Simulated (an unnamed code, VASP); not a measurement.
# Zn24Sb8HN24 (H transfer from N to N) in two plane-wave programs

One calculation is typed for both programs; each brings its own data sets. How far apart do they land? Of the first pair: The structure shown is the start of the unnamed-code relaxation below; VASP solves that cell, so the two are compared at the walk's first step.

Program: the unnamed code. Level of theory: plane waves, with VASP 6.6.1 beside it; PBEsol. Results are calculated unless marked as measured.

## (1) Set-up

The cell holds 57 atoms: 24 Zn, 8 Sb, 24 N and 1 H. Cell: a = 9.402 Å, b = 9.402 Å, c = 11.075 Å, α = 114.5°, β = 114.5°, γ = 88.1°. It derives from Zn3SbN3 (Zn3SbN3 (Cm)). Nearest the centre at fractional (0.412, 0.412, 0.350): H57 at 0.52 Å, Sb25 at 1.38 Å, N45 at 1.53 Å, N40 at 1.55 Å, Zn3 at 2.44 Å, Zn2 at 2.46 Å, Zn15 at 2.63 Å, Zn8 at 2.64 Å.

As a file:

```xyz
57
Lattice="6.7597 -6.5343 0.0061 6.7597 6.5343 0.0061 -6.3964 0.0000 9.0407" Properties=species:S:1:pos:R:3 pbc="T T T"
Zn   -0.4231    0.0208    3.9943
Zn    1.6242   -1.4603    2.1518
Zn    1.6035    1.4209    2.1845
Zn   -3.6183    0.0157    8.5242
Zn   -1.5623   -1.4517    6.6975
Zn   -1.6052    1.4352    6.7165
Zn    2.9674    3.2480    3.9656
Zn    4.9573    1.8207    2.1680
Zn    5.0124    4.7116    2.1899
Zn   -0.2257    3.2748    8.4786
Zn    1.7879    1.8285    6.6677
Zn    1.7718    4.7292    6.7173
Zn    2.9692   -3.2590    4.0152
Zn    4.9575   -4.7092    2.1818
Zn    4.9820   -1.7899    2.1822
Zn   -0.2057   -3.2797    8.5290
Zn    1.7833   -4.7285    6.7227
Zn    1.7667   -1.8082    6.7144
Zn    6.3340    0.0153    4.0042
Zn    8.3458   -1.4350    2.1612
Zn    8.3927    1.4399    2.1898
Zn    3.1502    0.0097    8.5379
Zn    5.1729   -1.4333    6.7246
Zn    5.1726    1.4320    6.7239
Sb    3.1656    0.0212    4.5416
Sb    6.3486    0.0233    0.0246
Sb    6.5471    3.2862    4.5457
Sb    9.7562    3.2661    0.0215
Sb    6.5578   -3.2712    4.5166
Sb    9.7217   -3.2830    0.0332
Sb    9.9284    0.0221    4.5223
Sb   13.1126    0.0104    0.0398
N    -0.0623    1.7090    3.1793
N    -0.0529   -1.7543    3.1424
N     1.4220   -0.0027    0.8322
N    -3.2226    1.7242    7.6865
N    -3.2547   -1.7145    7.7068
N    -1.7694    0.0223    5.3907
N     3.3439    5.0129    3.1451
N     3.3266    1.5471    3.1929
N     4.8295    3.2898    0.8758
N     0.1016    5.0063    7.6967
N     0.1236    1.5417    7.6568
N     1.6143    3.2893    5.3963
N     3.3482   -1.5305    3.1858
N     3.3442   -4.9753    3.1710
N     4.8476   -3.2798    0.8651
N     0.1299   -1.5265    7.7144
N     0.1050   -4.9941    7.6678
N     1.6197   -3.2968    5.3815
N     6.7288    1.7495    3.1783
N     6.7307   -1.7354    3.1860
N     8.1804    0.0195    0.8702
N     3.4834    1.7159    7.6844
N     3.5027   -1.7410    7.6607
N     5.0300   -0.0117    5.3753
H     3.3099   -0.5169    3.1473
```

## (2) the unnamed code: relaxation, PBEsol

The unnamed code runs on its default PAW (the set named soft_2) files.

The two programs are compared at the cell with which this relaxation starts, whose forces are those of its first step.

File input.yaml:

```yaml
crystal:
  lattice:
    - [6.75971426, -6.53433939, 0.00612541]
    - [6.75971426, 6.53433939, 0.00612541]
    - [-6.39637934, 0.0, 9.04065438]
  atoms:
    - { symbol: Zn, position: [0.17849326, 0.17849326, 0.44043488] }
    - { symbol: Zn, position: [0.34319894, 0.12155238, 0.24001245] }
    - { symbol: Zn, position: [0.12155238, 0.34319894, 0.24001245] }
    - { symbol: Sb, position: [0.46963901, 0.46963901, 0.50000293] }
    - { symbol: "N", position: [0.02893677, 0.29398648, 0.34957044] }
    - { symbol: "N", position: [0.29398648, 0.02893677, 0.34957044] }
    - { symbol: "N", position: [0.15126316, 0.15126316, 0.09434241] }
    - { symbol: Zn, position: [0.17849326, 0.17849326, 0.94043488] }
    - { symbol: Zn, position: [0.34319894, 0.12155238, 0.74001245] }
    - { symbol: Zn, position: [0.12155238, 0.34319894, 0.74001245] }
    - { symbol: Sb, position: [0.46963901, 0.46963901, 1.00000293] }
    - { symbol: "N", position: [0.02893677, 0.29398648, 0.84957044] }
    - { symbol: "N", position: [0.29398648, 0.02893677, 0.84957044] }
    - { symbol: "N", position: [0.15126316, 0.15126316, 0.59434241] }
    - { symbol: Zn, position: [0.17849326, 0.67849326, 0.44043488] }
    - { symbol: Zn, position: [0.34319894, 0.62155238, 0.24001245] }
    - { symbol: Zn, position: [0.12155238, 0.84319894, 0.24001245] }
    - { symbol: Sb, position: [0.46963901, 0.96963901, 0.50000293] }
    - { symbol: "N", position: [0.02893677, 0.79398648, 0.34957044] }
    - { symbol: "N", position: [0.29398648, 0.52893677, 0.34957044] }
    - { symbol: "N", position: [0.15126316, 0.65126316, 0.09434241] }
    - { symbol: Zn, position: [0.17849326, 0.67849326, 0.94043488] }
    - { symbol: Zn, position: [0.34319894, 0.62155238, 0.74001245] }
    - { symbol: Zn, position: [0.12155238, 0.84319894, 0.74001245] }
    - { symbol: Sb, position: [0.46963901, 0.96963901, 1.00000293] }
    - { symbol: "N", position: [0.02893677, 0.79398648, 0.84957044] }
    - { symbol: "N", position: [0.29398648, 0.52893677, 0.84957044] }
    - { symbol: "N", position: [0.15126316, 0.65126316, 0.59434241] }
    - { symbol: Zn, position: [0.67849326, 0.17849326, 0.44043488] }
    - { symbol: Zn, position: [0.84319894, 0.12155238, 0.24001245] }
    - { symbol: Zn, position: [0.62155238, 0.34319894, 0.24001245] }
    - { symbol: Sb, position: [0.96963901, 0.46963901, 0.50000293] }
    - { symbol: "N", position: [0.52893677, 0.29398648, 0.34957044] }
    - { symbol: "N", position: [0.79398648, 0.02893677, 0.34957044] }
    - { symbol: "N", position: [0.65126316, 0.15126316, 0.09434241] }
    - { symbol: Zn, position: [0.67849326, 0.17849326, 0.94043488] }
    - { symbol: Zn, position: [0.84319894, 0.12155238, 0.74001245] }
    - { symbol: Zn, position: [0.62155238, 0.34319894, 0.74001245] }
    - { symbol: Sb, position: [0.96963901, 0.46963901, 1.00000293] }
    - { symbol: "N", position: [0.52893677, 0.29398648, 0.84957044] }
    - { symbol: "N", position: [0.79398648, 0.02893677, 0.84957044] }
    - { symbol: "N", position: [0.65126316, 0.15126316, 0.59434241] }
    - { symbol: Zn, position: [0.67849326, 0.67849326, 0.44043488] }
    - { symbol: Zn, position: [0.84319894, 0.62155238, 0.24001245] }
    - { symbol: Zn, position: [0.62155238, 0.84319894, 0.24001245] }
    - { symbol: Sb, position: [0.96963901, 0.96963901, 0.50000293] }
    - { symbol: "N", position: [0.52893677, 0.79398648, 0.34957044] }
    - { symbol: "N", position: [0.79398648, 0.52893677, 0.34957044] }
    - { symbol: "N", position: [0.65126316, 0.65126316, 0.09434241] }
    - { symbol: Zn, position: [0.67849326, 0.67849326, 0.94043488] }
    - { symbol: Zn, position: [0.84319894, 0.62155238, 0.74001245] }
    - { symbol: Zn, position: [0.62155238, 0.84319894, 0.74001245] }
    - { symbol: Sb, position: [0.96963901, 0.96963901, 1.00000293] }
    - { symbol: "N", position: [0.52893677, 0.79398648, 0.84957044] }
    - { symbol: "N", position: [0.79398648, 0.52893677, 0.84957044] }
    - { symbol: "N", position: [0.65126316, 0.65126316, 0.59434241] }
    - { symbol: H, position: [0.450541, 0.372911, 0.350058] }
basis:
  ecutwfc: 420
  xc_grid: 2
hamiltonian:
  xc: pbesol
kpoints:
  mp_grid: { grid: [1, 1, 1], shift: [0.25, 0.25, 0.25] }
magnetization:
  spin_polarized: true
  initial_magnetization: 1
  spin_locking: { lock_magnetization: hard }
scf:
  occupations: { method: fixed }
  max_iter: 120
output:
  forces: true
relax:
  f_tol: 0.02
  max_steps: 70
  random_displacement: { amplitude: 0.03, seed: 5155 }
```

Run with:

```console
$ dft run input.yaml --threads 32 --pin off --max-ram 84787MiB --backend cuda --events-out ev --progress --plain --runs-dir out --max-vram 78GiB
```

Numbers of over 12 decimals in the logs are rounded to 6 here.

Log:

```text
The last accepted step is kept in <dir> (removed where the run ends without a failure and the disk answers)
Engine: dft, aarch64-unknown-linux-gnu
Pseudopotentials: kind: paw
Pseudopotential: Zn, paw, valence charge 12, recommended cutoff 420 eV (normal), Zn.paw
Pseudopotential: Sb, paw, valence charge 15, recommended cutoff 420 eV (normal), Sb.paw
Pseudopotential: N, paw, valence charge 5, recommended cutoff 420 eV (normal), N.paw
Pseudopotential: H, paw, valence charge 1, recommended cutoff 420 eV (normal), H.paw
Functional definition: PBEsol
  exchange = pbesol_x
  correlation = pbesol_c
[...]
Crystal: 57 atoms, lattice volume = 799.168 Å³
Basis set: ecut = 420 eV, 15649 PW (Γ), exchange–correlation on 128×128×150 points (8 copies of the dense FFT grid, shifted against one another)
Bands: 322, of which v1, the nominal top of the filled ones, is band 265 counted from 1 (264 counted from 0)
Symmetry: 1 space group operations
k-points: 1
Non-local potential: Zn, projectors of the file, l = 0: 2, l = 1: 2, l = 2: 3, l = 3: 1
Non-local potential: Sb, projectors of the file, l = 0: 2, l = 1: 2, l = 2: 2, l = 3: 2
Non-local potential: N, projectors of the file, l = 0: 2, l = 1: 2, l = 2: 1
Non-local potential: H, projectors of the file, l = 0: 2, l = 1: 1
PAW form: soft (Blöchl's): semilocal exchange-correlation on the pseudo side does not see the compensation charge
PAW frozen core: Zn, regenerated for the run's functional, and the local potential with it (the file was generated under x = pbe(κ = 0.804, μ = 0.219515), c = pbe(β = 0.066725))
PAW frozen core: Sb, regenerated for the run's functional, and the local potential with it (the file was generated under x = pbe(κ = 0.804, μ = 0.219515), c = pbe(β = 0.066725))
PAW frozen core: N, regenerated for the run's functional, and the local potential with it (the file was generated under x = pbe(κ = 0.804, μ = 0.219515), c = pbe(β = 0.066725))
PAW one-centre angular grid: Zn, 590 points (default); XC on 64 Gauss nodes
PAW one-centre angular grid: Sb, 590 points (default); XC on 64 Gauss nodes
PAW one-centre angular grid: N, 110 points (default); XC on 64 Gauss nodes
PAW one-centre angular grid: H, 110 points (default); XC on 64 Gauss nodes
Initial density: superposition of atomic densities (chi_scale 0.1, normalization cell, long waves kept (reshape's long-wave potential 0.07 eV rms))
Starting moments: Σ|m| = 1 μB on 57 of 57 sites
Initial wavefunctions: pseudopotential atomic-orbital guess
[...]
Functional: x = pbesol(κ = 0.804, μ = 0.123457), c = pbesol(β = 0.046)
SCF iter   1: F=—  HF=-139117.029624 eV  |F-HF|=—  |Δ(HF+E_count)|=         —  Δρ=4.13e-2 (↑3.96e-2 ↓4.13e-2)  dr2=6.85e1  dr2_m=1.92e-2  M=1.000 μB ∫|m|=1.005 μB  β_m=0.30  ethr=3.10e-3  ⟨swp⟩=4.0  Hψ=2166  notcnv=0  defer=102
preconditioner: auto → Resta (q_TF=auto, 2.547 Å⁻¹)  ε∞=5.2  [insulator: Δε(μ)=0.121 eV  Ē_g=14.743 eV  n_scr=226 (ndim 8)  ℏωp=30.2 eV  f_vac=0.005  ε∞_Penn≈5.2]
spin=Collinear: Resta preconditioning applied to the charge; magnetization (m = ρ↑ − ρ↓) channel mixes plain (no charge-response kernel on spin).
SCF iter   2: F=—  HF=-139103.260397 eV  |F-HF|=—  |Δ(HF+E_count)|=    1.38e1  Δρ=2.13e-2 (↑2.02e-2 ↓2.13e-2)  dr2=1.92e1  dr2_m=1.07e-2  M=1.000 μB ∫|m|=1.008 μB  β_m=0.43  ethr=3.10e-3  ⟨swp⟩=3.0  Hψ=1170  notcnv=0  defer=102
[...]
SCF iter  10: F=-139097.851070 eV  HF=-139097.851073 eV  |F-HF|=3.30e-6  |Δ(HF+E_count)|=   9.47e-6  Δρ=1.40e-5 (↑1.40e-5 ↓1.39e-5)  dr2=6.17e-6  dr2_m=2.99e-9  M=1.000 μB ∫|m|=1.056 μB  ethr=1.89e-9  ⟨swp⟩=3.0  Hψ=2172  notcnv=0
SCF 1 converged in 10 iterations: F = -139097.851070 eV  dr2 = 6.17e-6
  greatest PAW one-centre occupation: 0.998 electrons in one spin orbital (limit 2), on the Sb atom at site 3 (counted from 0), in its partial waves of l = 2
relax step   1: F+E_penalty+E_count = -139097.85106951 eV  Δ(F+E_penalty+E_count) = +0.000e0 eV  max|allowed force component| = 9.949e0 eV/Å  Δτ_max = 0.0000 Å  (10 SCF iters, dr2 threshold 1.00e-5 eV, accepted)
[...]
Starting moments: Σ|m| = 1 μB on 57 of 57 sites; this step starts from the density that it was given
[...]
SCF 2 converged in 7 iterations: F = -139100.119967 eV  dr2 = 1.67e-5
[...]
SCF 3 converged in 7 iterations: F = -139100.475187 eV  dr2 = 6.56e-6
[...]
SCF 4 converged in 6 iterations: F = -139100.817102 eV  dr2 = 8.98e-6
[...]
SCF 5 converged in 7 iterations: F = -139100.894367 eV  dr2 = 9.87e-6
[...]
SCF 6 converged in 6 iterations: F = -139100.948672 eV  dr2 = 3.93e-6
[...]
SCF 7 converged in 5 iterations: F = -139100.962795 eV  dr2 = 7.52e-6
[...]
SCF 8 converged in 7 iterations: F = -139100.970825 eV  dr2 = 5.12e-6
[...]
SCF 9 converged in 6 iterations: F = -139101.050853 eV  dr2 = 1.38e-5
[...]
SCF 10 converged in 9 iterations: F = -139100.850739 eV  dr2 = 2.01e-7
[...]
SCF 11 converged in 10 iterations: F = -139101.059884 eV  dr2 = 4.68e-8
[...]
SCF 12 converged in 7 iterations: F = -139101.060450 eV  dr2 = 2.43e-8
[...]
SCF 13 converged in 6 iterations: F = -139101.060697 eV  dr2 = 6.73e-8
[...]
SCF converged after 6 iterations
[...]
atoms:
    - { symbol: Zn, position: [0.180477, 0.179135, 0.441318] }
    - { symbol: Zn, position: [0.336759, 0.102515, 0.227222] }
    - { symbol: Zn, position: [0.125511, 0.341446, 0.246231] }
    - { symbol: Sb, position: [0.454735, 0.497182, 0.540375] }
    - { symbol: N, position: [0.028974, 0.296130, 0.354799] }
    - { symbol: N, position: [0.292511, 0.026107, 0.348563] }
    - { symbol: N, position: [0.150120, 0.154252, 0.095009] }
    - { symbol: Zn, position: [0.179645, 0.181191, 0.942449] }
    - { symbol: Zn, position: [0.341476, 0.122841, 0.741030] }
    - { symbol: Zn, position: [0.123154, 0.346222, 0.742862] }
    - { symbol: Sb, position: [0.471364, 0.471414, 1.001092] }
    - { symbol: N, position: [0.029437, 0.296034, 0.851337] }
    - { symbol: N, position: [0.295707, 0.031540, 0.853003] }
    - { symbol: N, position: [0.152620, 0.155921, 0.595975] }
    - { symbol: Zn, position: [0.171986, 0.682860, 0.443783] }
    - { symbol: Zn, position: [0.340340, 0.624681, 0.249928] }
    - { symbol: Zn, position: [0.119694, 0.842248, 0.243006] }
    - { symbol: Sb, position: [0.472444, 0.973608, 0.502231] }
    - { symbol: N, position: [0.025217, 0.798126, 0.353344] }
    - { symbol: N, position: [0.293664, 0.531238, 0.361408] }
    - { symbol: N, position: [0.152823, 0.651527, 0.099904] }
    - { symbol: Zn, position: [0.179188, 0.681097, 0.946974] }
    - { symbol: Zn, position: [0.341590, 0.624907, 0.742927] }
    - { symbol: Zn, position: [0.122589, 0.847281, 0.747644] }
    - { symbol: Sb, position: [0.475616, 0.973738, 1.002919] }
    - { symbol: N, position: [0.028608, 0.794796, 0.854847] }
    - { symbol: N, position: [0.293489, 0.532820, 0.854276] }
    - { symbol: N, position: [0.146550, 0.657799, 0.598673] }
    - { symbol: Zn, position: [0.670846, 0.183969, 0.433937] }
    - { symbol: Zn, position: [0.847432, 0.116276, 0.238953] }
    - { symbol: Zn, position: [0.638018, 0.337050, 0.220481] }
    - { symbol: Sb, position: [0.968443, 0.472045, 0.504386] }
    - { symbol: N, position: [0.523288, 0.257583, 0.298041] }
    - { symbol: N, position: [0.791524, 0.030357, 0.349617] }
    - { symbol: N, position: [0.665511, 0.141654, 0.083169] }
    - { symbol: Zn, position: [0.679616, 0.178483, 0.929945] }
    - { symbol: Zn, position: [0.845970, 0.120307, 0.732189] }
    - { symbol: Zn, position: [0.624152, 0.341589, 0.739313] }
    - { symbol: Sb, position: [0.969479, 0.468886, 1.002655] }
    - { symbol: N, position: [0.526377, 0.295316, 0.846540] }
    - { symbol: N, position: [0.796487, 0.028563, 0.842369] }
    - { symbol: N, position: [0.653237, 0.155289, 0.589838] }
    - { symbol: Zn, position: [0.669428, 0.669551, 0.442095] }
    - { symbol: Zn, position: [0.840134, 0.627250, 0.244691] }
    - { symbol: Zn, position: [0.620565, 0.843621, 0.242988] }
    - { symbol: Sb, position: [0.968051, 0.976934, 0.503822] }
    - { symbol: N, position: [0.528565, 0.792189, 0.353089] }
    - { symbol: N, position: [0.792868, 0.531212, 0.353193] }
    - { symbol: N, position: [0.652270, 0.654778, 0.096068] }
    - { symbol: Zn, position: [0.679023, 0.681043, 0.942314] }
    - { symbol: Zn, position: [0.843042, 0.622956, 0.744062] }
    - { symbol: Zn, position: [0.623088, 0.850189, 0.744690] }
    - { symbol: Sb, position: [0.966652, 0.973769, 1.000165] }
    - { symbol: N, position: [0.530633, 0.797656, 0.852448] }
    - { symbol: N, position: [0.793933, 0.529151, 0.852947] }
    - { symbol: N, position: [0.647398, 0.651270, 0.601552] }
    - { symbol: H, position: [0.470475, 0.354769, 0.331586] }
```

It took 9.1 s on 1 × NVIDIA GB200 (shared by up to 2 runs) with 32 threads of Arm Neoverse V2, shared host; peak memory 1.4 GiB.

Reading the cycles: dr2 is the Hartree energy of the density residual (eV), the measure of convergence; HF is the Harris–Foulkes estimate of the energy, which meets the free energy F at convergence.

[end of part 1 of 3]

[Lines on the potential files, build, host, timing and source positions are cut from VASP's logs without a mark.]

[Logs are printed without paths, hosts, clocks, repeated set-up lines and the standing remarks that a program may print on its own settings, such as how far it seeks lower states.]

[Hosts, paths, dates, database ids (printed as entryN), source tags and the programs' standing remarks are cut or masked in the printed files.]

[VASP runs that did not converge can be left out without a line of their own.]
